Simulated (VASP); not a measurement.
# HfIr3 (Pm-3m) in VASP: relaxation of the atoms with r2SCAN

Aim: the relaxation of the atoms of HfIr3 with r2SCAN.

All numbers are computed with VASP 6.6.1; they aren't measurements. Logs are shortened: lines on timing, memory, paths and dates and some standing lists are left out, and cuts for length are marked.

## Step 1: The cell of the first run

It takes space group Pm-3m (No. 221, cubic). The conventional cell has a = 4.021 Å, b = 4.021 Å, c = 4.021 Å, α = 90.00°, β = 90.00°, γ = 90.00°. Within 3.7 Å of Hf (site symmetry m-3m) lie 12 Ir at 2.84 Å. Ir (site symmetry 4/mmm) has 4 Hf at 2.84 Å and 8 Ir at 2.84 Å within 3.7 Å.

## Step 2: Relaxation of the atoms, r2SCAN

The input, POSCAR:

```
HfIr3
1.0
    4.0206465100      0.0000000000      0.0000000000
    0.0000000000      4.0206465100      0.0000000000
    0.0000000000      0.0000000000      4.0206465100
Hf Ir
1 3
Direct
    0.0000000000      0.0000000000      0.0000000000
    0.0000000000      0.5000000000      0.5000000000
    0.5000000000      0.0000000000      0.5000000000
    0.5000000000      0.5000000000      0.0000000000
```

The input, INCAR.step1:

```
SYSTEM = HfIr3
PREC = Accurate ; ENCUT = 520
ISMEAR = -1 ; SIGMA = 0.1
LREAL = .False. ; LASPH = .True.
NELM = 60 ; GGA = PE
ALGO = Normal ; EDIFF = 1E-4
LWAVE = .True. ; LCHARG = .False.
```

The input, INCAR.step2:

```
SYSTEM = HfIr3
PREC = Accurate ; ENCUT = 520
EDIFF = 1E-6 ; ISMEAR = -1
SIGMA = 0.1 ; LREAL = .False.
LASPH = .True. ; NELM = 60
ALGO = Normal ; ISIF = 2
LWAVE = .False. ; LCHARG = .False.
METAGGA = R2SCAN ; LMIXTAU = .True.
IBRION = 2 ; NSW = 50
EDIFFG = -0.01 ; ISTART = 1
```

The input, KPOINTS:

```
Automatic mesh
0
Gamma
  9 9 9
  0 0 0
```

Potentials or basis: VASP PAW PBE potentials, release 64 (Hf_pv, Ir).

Command:

```sh
$ cat potpaw_PBE.64/Hf_pv/POTCAR potpaw_PBE.64/Ir/POTCAR > POTCAR
$ cp INCAR.step1 INCAR
$ mpirun -np 1 vasp_std > vasp.out
$ cp INCAR.step2 INCAR
$ mpirun -np 1 vasp_std > vasp.out
```

OUTCAR:

```text
SYSTEM = HfIr3
   PREC = Accurate
   ENCUT = 520
   EDIFF = 1E-6
   ISMEAR = -1
   LREAL = .False.
   LASPH = .True.
   NELM = 60
   ISIF = 2
   METAGGA = R2SCAN
   IBRION = 2
   NSW = 50
   EDIFFG = -0.01
   ISTART = 1

 ion  position               nearest neighbor table
   1  0.000  0.000  0.000-   2 2.84   3 2.84   4 2.84   2 2.84   3 2.84   2 2.84   4 2.84   2 2.84
                             3 2.84   4 2.84   3 2.84   4 2.84
   2  0.000  0.500  0.500-   1 2.84   3 2.84   4 2.84   1 2.84   4 2.84   1 2.84   3 2.84   1 2.84
                             3 2.84   4 2.84   4 2.84   3 2.84
   3  0.500  0.000  0.500-   1 2.84   2 2.84   4 2.84   1 2.84   4 2.84   2 2.84   4 2.84   4 2.84
                             1 2.84   2 2.84   1 2.84   2 2.84
   4  0.500  0.500  0.000-   1 2.84   2 2.84   3 2.84   2 2.84   3 2.84   1 2.84   3 2.84   3 2.84
                             1 2.84   2 2.84   2 2.84   1 2.84

  LATTYP: Found a simple cubic cell.
 ALAT       =     4.0206465100

  Lattice vectors:

 A1 = (   4.0206465100,   0.0000000000,   0.0000000000)
 A2 = (   0.0000000000,   4.0206465100,   0.0000000000)
 A3 = (   0.0000000000,   0.0000000000,   4.0206465100)

Analysis of symmetry for initial positions (statically):
=====================================================================
 Subroutine PRICEL returns:
 Original cell was already a primitive cell.

 Routine SETGRP: Setting up the symmetry group for a
 simple cubic supercell.

 Subroutine GETGRP returns: Found 48 space group operations
 (whereof 48 operations were pure point group operations)
 out of a pool of 48 trial point group operations.

The static configuration has the point symmetry O_h .

Analysis of symmetry for dynamics (positions and initial velocities):
=====================================================================
 Subroutine PRICEL returns:
 Original cell was already a primitive cell.

 Routine SETGRP: Setting up the symmetry group for a
 simple cubic supercell.

 Subroutine GETGRP returns: Found 48 space group operations
 (whereof 48 operations were pure point group operations)
 out of a pool of 48 trial point group operations.

The dynamic configuration has the point symmetry O_h .

 Subroutine INISYM returns: Found 48 space group operations
 (whereof 48 operations are pure point group operations),
 and found     1 'primitive' translations

----------------------------------------------------------------------------------------

                                     Primitive cell

  volume of cell :      64.9962

  direct lattice vectors                    reciprocal lattice vectors
     4.020646510  0.000000000  0.000000000     0.248716220  0.000000000  0.000000000
     0.000000000  4.020646510  0.000000000     0.000000000  0.248716220  0.000000000
     0.000000000  0.000000000  4.020646510     0.000000000  0.000000000  0.248716220

  length of vectors
     4.020646510  4.020646510  4.020646510     0.248716220  0.248716220  0.248716220

  position of ions in fractional coordinates (direct lattice)
     0.000000000  0.000000000  0.000000000
     0.000000000  0.500000000  0.500000000
     0.500000000  0.000000000  0.500000000
     0.500000000  0.500000000  0.000000000

  ion indices of the primitive-cell ions
   primitive index   ion index
                 1           1
                 2           2
                 3           3
                 4           4

----------------------------------------------------------------------------------------

 KPOINTS: Automatic mesh

Automatic generation of k-mesh.
 Grid dimensions read from file:
 generate k-points for:    9    9    9

 Generating k-lattice:

  Cartesian coordinates                     Fractional coordinates (reciprocal lattice)
     0.027635136  0.000000000  0.000000000     0.111111111  0.000000000  0.000000000
     0.000000000  0.027635136  0.000000000     0.000000000  0.111111111  0.000000000
     0.000000000  0.000000000  0.027635136     0.000000000  0.000000000  0.111111111

  Length of vectors
     0.027635136  0.027635136  0.027635136

  Shift w.r.t. Gamma in fractional coordinates (k-lattice)
     0.000000000  0.000000000  0.000000000

 Subroutine IBZKPT returns following result:
 ===========================================

 Found     35 irreducible k-points:

 Following reciprocal coordinates:
            Coordinates               Weight
  0.000000  0.000000  0.000000      1.000000
  0.111111  0.000000  0.000000      6.000000
  0.222222  0.000000  0.000000      6.000000
  0.333333  0.000000  0.000000      6.000000
  0.444444  0.000000  0.000000      6.000000
  0.111111  0.111111  0.000000     12.000000
[... 16 lines left out ...]
  0.333333  0.333333  0.111111     24.000000
  0.444444  0.333333  0.111111     48.000000
 [... further k-points ...]
   k-points           NKPTS =     35   k-points in BZ     NKDIM =     35   number of bands    NBANDS=     22
   number of dos      NEDOS =    301   number of ions     NIONS =      4
   total plane-waves  NPLWV =  27000
   dimension x,y,z NGX =    30 NGY =   30 NGZ =   30
   dimension x,y,z NGXF=    60 NGYF=   60 NGZF=   60
   ions per type =               1   3
   NGX,Y,Z   is equivalent  to a cutoff of  12.40, 12.40, 12.40 a.u.
   NGXF,Y,Z  is equivalent  to a cutoff of  24.81, 24.81, 24.81 a.u.
 SYSTEM =  HfIr3
   PREC   = accura    normal or accurate (medium, high low for compatibility)
   ISTART =      1    job   : 0-new  1-cont  2-samecut
   ICHARG =      0    charge: 1-file 2-atom 10-const
   ISPIN  =      1    spin polarized calculation?
   LNONCOLLINEAR =      F non collinear calculations
   LSORBIT =      F    spin-orbit coupling
   LASPH  =      T    aspherical Exc in radial PAW
   ENCUT  =  520.0 eV  38.22 Ry    6.18 a.u.   7.48  7.48  7.48*2*pi/ulx,y,z
   NELM   =     60;   NELMIN=  2; NELMDL=  0     # of ELM steps
   EDIFF  = 0.1E-05   stopping-criterion for ELM
   LREAL  =      F    real-space projection
   EDIFFG = -.1E-01   stopping-criterion for IOM
   NSW    =     50    number of steps for IOM
   IBRION =      2    ionic relax: 0-MD 1-quasi-New 2-CG
   NFREE  =      1    steps in history (QN), initial steepest desc. (CG)
   ISIF   =      2    stress and relaxation
   ISYM   =      2    0-nonsym 1-usesym 2-fastsym
   POTIM  = 0.5000    time-step for ionic-motion
   TEBEG  =    0.0;   TEEND  =   0.0 temperature during run
   PSTRESS=    0.0 pullay stress
   NELECT =      37.0000    total number of electrons
   NUPDOWN=      -1.0000    fix difference up-down
   EMIN   =  10.00;   EMAX   =-10.00  energy-range for DOS
   EFERMI =   0.00;   METHOD = LEGACY
   ISMEAR =    -1;   SIGMA  =   0.10  broadening in eV -4-tet -1-fermi 0-gaus
   EFERMI_NEDOS =   21; number of points for ismear=-14 and -15
   IALGO  =     38    algorithm
   IMIX   =      4    mixing-type and parameters
     AMIX     =   0.40;   BMIX     =  1.00
     AMIX_MAG =   1.60;   BMIX_MAG =  1.00
  volume/ion in A,a.u.               =      16.25       109.65
  Fermi-wavevector in a.u.,A,eV,Ry     =   1.356791  2.563963 25.046705  1.840881
  Thomas-Fermi vector in A             =   2.483764
   LORBIT       =      0    0 simple, 1 ext, 2 COOP (PROOUT), +10 PAW based schemes
   METAGGA = R2SCAN    functional components
   LHFCALC =     F    Hartree Fock is set to
   AEXX    =    0.0000 exact exchange contribution
   IVDW    =     0    specifies the selected vdW correction
   LEPSILON=     F    determine dielectric tensor
   LRPA    =     F    only Hartree local field effects (RPA)
 conjugate gradient relaxation of ions
 non-spin polarized calculation
  energy-cutoff  :      520.00
  volume of cell :       65.00
 maximum number of plane-waves:      1771
 NGX is ok and might be reduce to    30
   NGX = 15   NGY = 15   NGZ = 15

 number of electron      37.0000005 magnetization

 Free energy of the ion-electron system (eV)
  ---------------------------------------------------
  ext. energy  EPLUGINS =         0.00000000
  ---------------------------------------------------
  free energy    TOTEN  =      -205.67854528 eV

  energy without entropy =     -205.58199428  energy(sigma->0) =     -205.63026978

 E-fermi :   7.3633     XC(G=0): -14.2465

 val. band max:        7.3561176722   @ k =   0.3333   0.3333   0.0000
 cond. band min:       7.3870153942   @ k =   0.4444   0.1111   0.0000
 fundamental gap:      0.0308977221
 Fermi energy:         7.3632580060

 k-point     1 :       0.0000    0.0000    0.0000
  band No.  band energies     occupation
      1     -23.9632      2.00000
      2     -23.9632      2.00000
      3     -23.9632      2.00000
      4      -2.0404      2.00000
      5       1.3472      2.00000
      6       1.3472      2.00000
[... 14 lines left out ...]
     21      10.1481      0.00000
     22      10.1481      0.00000

 k-point     2 :       0.1111    0.0000    0.0000
  band No.  band energies     occupation
      1     -23.9707      2.00000
      2     -23.9643      2.00000
      3     -23.9643      2.00000
      4      -1.8628      2.00000
      5       1.4161      2.00000
      6       1.4738      2.00000
[... 14 lines left out ...]
     21      10.6378      0.00000
     22      10.6378      0.00000

 k-point     3 :       0.2222    0.0000    0.0000
  band No.  band energies     occupation
      1     -23.9899      2.00000
      2     -23.9673      2.00000
      3     -23.9673      2.00000
      4      -1.3464      2.00000
      5       1.5702      2.00000
      6       1.8085      2.00000
[... 14 lines left out ...]
     21      10.5794      0.00000
     22      10.5794      0.00000

 k-point     4 :       0.3333    0.0000    0.0000
  band No.  band energies     occupation
      1     -24.0116      2.00000
      2     -23.9706      2.00000
      3     -23.9706      2.00000
      4      -0.5487      2.00000
      5       1.6375      2.00000
      6       2.2525      2.00000
[... 14 lines left out ...]
     21      10.0003      0.00000
     22      10.0003      0.00000

 k-point     5 :       0.4444    0.0000    0.0000
  band No.  band energies     occupation
      1     -24.0256      2.00000
      2     -23.9728      2.00000
      3     -23.9728      2.00000
      4       0.3824      2.00000
      5       1.3174      2.00000
      6       2.5974      2.00000
[... 14 lines left out ...]
     21       9.5250      0.00000
     22       9.5250      0.00000

 k-point     6 :       0.1111    0.1111    0.0000
  band No.  band energies     occupation
      1     -23.9743      2.00000
      2     -23.9688      2.00000
      3     -23.9655      2.00000
      4      -1.6896      2.00000
      5       1.5470      2.00000
      6       1.5528      2.00000
[... 14 lines left out ...]
     21      10.5009      0.00000
     22      10.9169      0.00000

 k-point     7 :       0.2222    0.1111    0.0000
  band No.  band energies     occupation
      1     -23.9908      2.00000
      2     -23.9725      2.00000
      3     -23.9684      2.00000
      4      -1.1857      2.00000
      5       1.7093      2.00000
      6       1.8813      2.00000
[... 324 lines left out ...]
      6       2.1150      2.00000
[... 14 lines left out ...]
     21      10.4589      0.00000
     22      10.6692      0.00000

 k-point    21 :       0.3333    0.2222    0.1111
  band No.  band energies     occupation
      1     -24.0083      2.00000
      2     -23.9877      2.00000
      3     -23.9767      2.00000
      4       0.0937      2.00000
      5       2.1459      2.00000
      6       2.4834      2.00000
[... 14 lines left out ...]
     21      10.0765      0.00000
     22      10.4576      0.00000

 k-point    22 :       0.4444    0.2222    0.1111
  band No.  band energies     occupation
      1     -24.0170      2.00000
      2     -23.9896      2.00000
      3     -23.9780      2.00000
      4       0.9036      2.00000
      5       1.7770      2.00000
      6       2.9346      2.00000
[... 14 lines left out ...]
     21       9.8804      0.00000
     22      10.3729      0.00000

 k-point    23 :       0.3333    0.3333    0.1111
  band No.  band energies     occupation
      1     -24.0082      2.00000
      2     -23.9973      2.00000
      3     -23.9793      2.00000
      4       0.6599      2.00000
      5       2.4608      2.00000
      6       2.5602      2.00000
[... 14 lines left out ...]
     21      10.2708      0.00000
     22      10.2820      0.00000

 k-point    24 :       0.4444    0.3333    0.1111
  band No.  band energies     occupation
      1     -24.0116      2.00000
      2     -24.0001      2.00000
      3     -23.9809      2.00000
      4       1.3267      2.00000
      5       2.0664      2.00000
      6       2.8338      2.00000
[... 14 lines left out ...]
     21      10.1690      0.00000
     22      10.4103      0.00000

 [... further k-points ...]

------------------------ aborting loop because EDIFF is reached ----------------------------------------

  FORCE on cell =-STRESS in cart. coord.  units (eV):
  Direction    XX          YY          ZZ          XY          YZ          ZX
  --------------------------------------------------------------------------------------
  -------------------------------------------------------------------------------------
  Total       -6.2534151     -6.2534151     -6.2534151     -0.0000000      0.0000000      0.0000000
  in kB     -154.1488048   -154.1488048   -154.1488048     -0.0000000      0.0000000      0.0000000
  external PRESSURE =    -154.1488048 kB  Pullay stress =       0.0000000 kB

 VOLUME and BASIS-vectors are now :
 -----------------------------------------------------------------------------
  energy-cutoff  :      520.00
  volume of cell :       65.00
      direct lattice vectors                 reciprocal lattice vectors
     4.020646510  0.000000000  0.000000000     0.248716220  0.000000000  0.000000000
     0.000000000  4.020646510  0.000000000     0.000000000  0.248716220  0.000000000
     0.000000000  0.000000000  4.020646510     0.000000000  0.000000000  0.248716220

 POSITION                                       TOTAL-FORCE (eV/Angst)
 -----------------------------------------------------------------------------------
      0.00000      0.00000      0.00000         0.000000      0.000000      0.000000
      0.00000      2.01032      2.01032         0.000000      0.000000      0.000000
      2.01032      0.00000      2.01032         0.000000      0.000000      0.000000
      2.01032      2.01032      0.00000         0.000000      0.000000      0.000000
 -----------------------------------------------------------------------------------
    total drift:                                0.000000      0.000000     -0.000000

  FREE ENERGIE OF THE ION-ELECTRON SYSTEM (eV)
  ---------------------------------------------------
  free  energy   TOTEN  =      -205.6785452763 eV

  energy  without entropy=     -205.5819942752  energy(sigma->0) =     -205.63026978

 reached required accuracy - stopping structural energy minimisation
```

It took 81 s on 1 thread of Intel Xeon 6975P-C (Granite Rapids), shared host; peak memory 0.2 GiB.

What came out:

| Item | Value |
| --- | --- |
| Free energy | -205.6785 eV |
| Pressure after relaxing | -15.4 GPa |
| Band gap on the k mesh | zero (an odd number of electrons rules out a gap without spin polarisation) |

Final structure:
```
Hf Ir
1.0
     4.02065    0.00000    0.00000
     0.00000    4.02065    0.00000
     0.00000    0.00000    4.02065
Hf Ir
1 3
Cartesian
  0.0000 0.0000 0.0000
  0.0000 2.0103 2.0103
  2.0103 0.0000 2.0103
  2.0103 2.0103 0.0000
```

Levels at points of the mesh, in eV from the Fermi level:
```tsv
k point	band 15	band 16	band 17	band 18	band 19	band 20	band 21	band 22
(0.00, 0.00, 0.00)	-0.07	1.24	1.83	1.83	1.83	2.78	2.78	2.78
```

Caveat: the relaxation stopped at its first step, so nothing moved; the PAW data sets were made with another functional, which shifts forces and pressure a little; spin-orbit coupling is left out, which moves the levels of the heavy elements.

The gap in the log of VASP goes by the Fermi energy; the results here count the filled bands.